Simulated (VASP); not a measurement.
**PbO₂ (rutile): computed properties**

All values below come from r2SCAN meta-GGA, VASP's PBE PAW potentials (set 64) (plane waves; VASP 6.6.1).

| Property | Value |
|---|---|
| space group | P4_2/mnm (136) |
| cell | a = 4.990 Å, b = 4.990 Å, c = 3.415 Å, α = 90.00°, β = 90.00°, γ = 90.00° |
| volume per atom | 14.17 Å³/atom |
| density | 9.34 g/cm³ |

```cif
data_O4Pb2
_chemical_formula_sum 'Pb2 O4'
_space_group_name_H-M_alt 'P42/mnm'
_space_group_IT_number 136
_space_group_name_Hall '-P 4n 2n'
_cell_length_a 4.99046
_cell_length_b 4.99046
_cell_length_c 3.41488
_cell_angle_alpha 90.000
_cell_angle_beta 90.000
_cell_angle_gamma 90.000
loop_
_atom_site_label
_atom_site_type_symbol
_atom_site_symmetry_multiplicity
_atom_site_Wyckoff_symbol
_atom_site_fract_x
_atom_site_fract_y
_atom_site_fract_z
_atom_site_occupancy
Pb1 Pb 2 a 0.00000 0.00000 0.00000 1
O1 O 4 f 0.30727 0.30727 0.00000 1
```

Measured: a 4.958 Å (computed value off by +0.6 %), c 3.388 Å (computed value off by +0.8 %), as given by Zenji Hiroi, Progress in Solid State Chemistry (2015), arXiv:1503.02262. The calculation is for a static lattice, while the measured a, c hold thermal and zero-point effects, which are part of the difference. No band gap is listed, since the k-points were too coarse to tell a tiny gap from bands that touch or cross. Unless said otherwise, spin-orbit coupling is left out, though it shifts the bands of the heavy elements here.

The compound is PbO2 in the rutile structure. It was relaxed first. Symmetry was kept, so distortions that lower it aren't found.
